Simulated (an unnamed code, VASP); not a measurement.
# ZrGeTe: VASP beside the unnamed code, part 2 of 2

One calculation is typed for both programs; each brings its own data sets. How far apart do they land? The two relaxations start from unlike cells of this crystal (the structure described is the unnamed code's start), so only their ends are compared.

VASP 6.6.1 and the unnamed code.

So far: Starting point; the unnamed code: relaxation of cell and atoms, PBE; VASP: relaxation of cell and atoms, PBE.

## (3) VASP: relaxation of cell and atoms, PBE (continued)

Level of this step: PBE; plane waves and PAW (Zr_sv, Ge_d, Te) (VASP).

Numbers of over 12 decimals in the logs are rounded to 6 here.

OUTCAR, selected parts (step 3):

```text
ion  position               nearest neighbor table
   1  0.000  0.500  0.233-   3 2.89   4 2.89   3 2.89   4 2.89   6 2.96   6 2.96   6 2.96   6 2.96
                             5 3.72
   2  0.500  0.000  0.767-   3 2.89   4 2.89   4 2.89   3 2.89   5 2.96   5 2.96   5 2.96   5 2.96
                             6 3.72
   3  0.000  0.000  0.000-   4 2.70   4 2.70   4 2.70   4 2.70   2 2.89   2 2.89   1 2.89   1 2.89

  LATTYP: Found a simple tetragonal cell.
 ALAT       =     3.8204423891
 C/A-ratio  =     2.4260517946

 Subroutine GETGRP returns: Found 16 space group operations
 (whereof  8 operations were pure point group operations)

The static configuration has the point symmetry D_2d.
 The point group associated with its full space group is D_4h.

 Found     45 irreducible k-points:

   k-points           NKPTS =     45   k-points in BZ     NKDIM =     45   number of bands    NBANDS=     39

   dimension x,y,z NGX =    28 NGY =   28 NGZ =   70
   dimension x,y,z NGXF=    56 NGYF=   56 NGZF=  140

   ENCUT  =  500.0 eV  36.75 Ry    6.06 a.u.   6.97  6.97 16.90*2*pi/ulx,y,z

   NELECT =      64.0000    total number of electrons

 k-points in reciprocal lattice and weights: Automatic mesh
   0.00000000  0.00000000  0.00000000       0.004
   0.12500000  0.00000000  0.00000000       0.016
   0.25000000  0.00000000  0.00000000       0.016
   0.37500000  0.00000000  0.00000000       0.016
   0.50000000  0.00000000  0.00000000       0.008
   0.12500000  0.12500000  0.00000000       0.016
   0.25000000  0.12500000  0.00000000       0.031
   0.37500000  0.12500000  0.00000000       0.031
   0.50000000  0.12500000  0.00000000       0.016
[...]
0.50000000  0.37500000  0.50000000       0.016
   0.50000000  0.50000000  0.50000000       0.004

 average (electrostatic) potential at core
       1 -75.8560       2 -75.8560       3 -70.4652       4 -70.4652       5 -86.1011
       6 -86.1011

 E-fermi :   8.4286

 k-point     1 :       0.0000    0.0000    0.0000
  band No.  band energies     occupation
    ...
     28       6.5930      2.00000
     29       6.5992      2.00000
     30       7.3043      2.00000
     31       7.3043      2.00000
     32       7.7527      2.00000
     33       8.5331      0.13938
     34       9.2940      0.00000
     35       9.8500      0.00000
     36       9.9037      0.00000
     37      10.3781      0.00000
    ...

 k-point     2 :       0.1250    0.0000    0.0000
  band No.  band energies     occupation
    ...
     28       6.5314      2.00000
     29       6.6870      2.00000
     30       7.1661      2.00000
     31       7.2756      2.00000
     32       7.9157      2.00000
     33       9.1124      0.00000
     34       9.4397      0.00000
     35       9.4753      0.00000
     36       9.9293      0.00000
     37      10.0201      0.00000
    ...

 k-point     3 :       0.2500    0.0000    0.0000
  band No.  band energies     occupation
    ...
     28       6.5617      2.00000
     29       6.8118      2.00000
     30       7.1485      2.00000
     31       7.3050      2.00000
     32       7.9690      2.00000
     33       9.2317      0.00000
     34       9.4860      0.00000
     35       9.6539      0.00000
     36      10.1844      0.00000
     37      10.3968      0.00000
    ...

  Total       -0.0126762     -0.0126762     -0.0025316      0.0000000     -0.0000000      0.0000000
  in kB       -0.1498625     -0.1498625     -0.0299291      0.0000000     -0.0000000      0.0000000
  external PRESSURE =      -0.1098847 kB  Pullay stress =       0.0000000 kB

  energy-cutoff  :      500.00
  volume of cell :      135.52
      direct lattice vectors                 reciprocal lattice vectors
     3.818372328  0.000000000  0.000000000     0.261891695  0.000000000  0.000000000
     0.000000000  3.818372328 -0.000000000     0.000000000  0.261891695  0.000000000
     0.000000000  0.000000000  9.295031992     0.000000000  0.000000000  0.107584353

 POSITION                                       TOTAL-FORCE (eV/Angst)
 -----------------------------------------------------------------------------------
      0.00000      1.90919      2.16343         0.000000      0.000000     -0.000936
      1.90919      0.00000      7.13160         0.000000     -0.000000      0.000936
      0.00000      0.00000      0.00000         0.000000      0.000000      0.000000
      1.90919      1.90919     -0.00000        -0.000000      0.000000      0.000000
      0.00000      1.90919      5.90873         0.000000      0.000000      0.002692
      1.90919      0.00000      3.38630         0.000000     -0.000000     -0.002692
 -----------------------------------------------------------------------------------
    total drift:                                0.000000      0.000000      0.000000

  FREE ENERGIE OF THE ION-ELECTRON SYSTEM (eV)
  ---------------------------------------------------
  free  energy   TOTEN  =       -37.1278689614 eV

  energy  without entropy=      -37.1258990898  energy(sigma->0) =      -37.12688403

 reached required accuracy - stopping structural energy minimisation

 total charge
# of ion       s       p       d       tot
------------------------------------------
    1        2.142   5.968   1.634   9.744
    2        2.142   5.968   1.634   9.744
    3        1.137   1.208  10.029  12.374
    4        1.137   1.208  10.029  12.374
    5        1.363   2.050   0.041   3.454
    6        1.363   2.050   0.041   3.454
--------------------------------------------------
tot          9.284  18.452  23.408  51.144

[... 3 further parts left out ...]
```

CONTCAR:

```
ZrGeTe
   1.00000000000000
     3.8183723277858075    0.0000000000000000    0.0000000000000000
     0.0000000000000000    3.8183723277858075   -0.0000000000000000
     0.0000000000000000    0.0000000000000000    9.2950319915317934
  Zr              Ge              Te
     2     2     2
Direct
     0.0000000000000000    0.5000000000000000    0.2327515284708724
     0.5000000000000000    0.0000000000000000    0.7672484715291277
     0.0000000000000000    0.0000000000000000    0.0000000000000000
     0.5000000000000000    0.5000000000000000    0.0000000000000000
     0.0000000000000000    0.5000000000000000    0.6356873566159231
     0.5000000000000000    0.0000000000000000    0.3643126433840768
```

The gap is under twice the smearing width, so the edge states are partly filled and the run can't tell a small gap from a semimetal.

## (4) Comparison

Known differences besides the potentials themselves: the data sets hold 84 valence electrons in the unnamed code (on its default PAW (the set named soft_2) files) and 64 in VASP; the cutoff is 420 eV in the unnamed code and 500 eV in VASP; the unnamed code adds a Pulay correction to the stress that steers its cell, VASP none. Total energies have different zeros and are not compared.

Compared:

| quantity | unnamed code | VASP | difference |
| --- | --- | --- | --- |
| volume (Å³) | 135.75 | 135.52 | +0.17 % |
| edge a after relaxation, in the typed setting (Å) | 3.815 | 3.818 | -0.09 % |
| edge c after relaxation, in the typed setting (Å) | 9.326 | 9.295 | +0.34 % |

## (5) Results

```
difference in edge c after relaxation, in the typed setting (relaxation of cell and atoms, PBE) : 0.34 %
```

In words: The difference in edge c after relaxation, in the typed setting is 0.34 % (relaxation of cell and atoms, PBE), within the 1.2 % picked in this series as the mark of a large difference, as far as the stopping tolerances let one tell. The data sets hold unlike numbers of valence electrons (84 in the unnamed code and 64 in VASP), so part of the differences may come from the potentials. 1 further pair of this series is not shown here. Such differences can come from data sets, numerical settings and the points named under the comparisons, not from the functional's error against experiment.

What the underlying runs cost (cell relaxation, PBE, ZrGeTe, 6 atoms, k-mesh 8×8×4), on shared hosts:

| program | cutoff | hardware | wall time |
| --- | --- | --- | --- |
| VASP | 500 eV | 2 MPI ranks of Intel Xeon 6975P-C (Granite Rapids) | not given |
| unnamed code | 420 eV | 8 threads of Arm Neoverse V1 | 43 s |

[Lines on the potential files, build, host, timing and source positions are cut from VASP's logs without a mark.]

[Logs are printed without paths, hosts, clocks, repeated set-up lines and the standing remarks that a program may print on its own settings, such as how far it seeks lower states.]

[Hosts, paths, dates, database ids (printed as entryN), source tags and the programs' standing remarks are cut or masked in the printed files.]

[VASP runs that did not converge can be left out without a line of their own.]
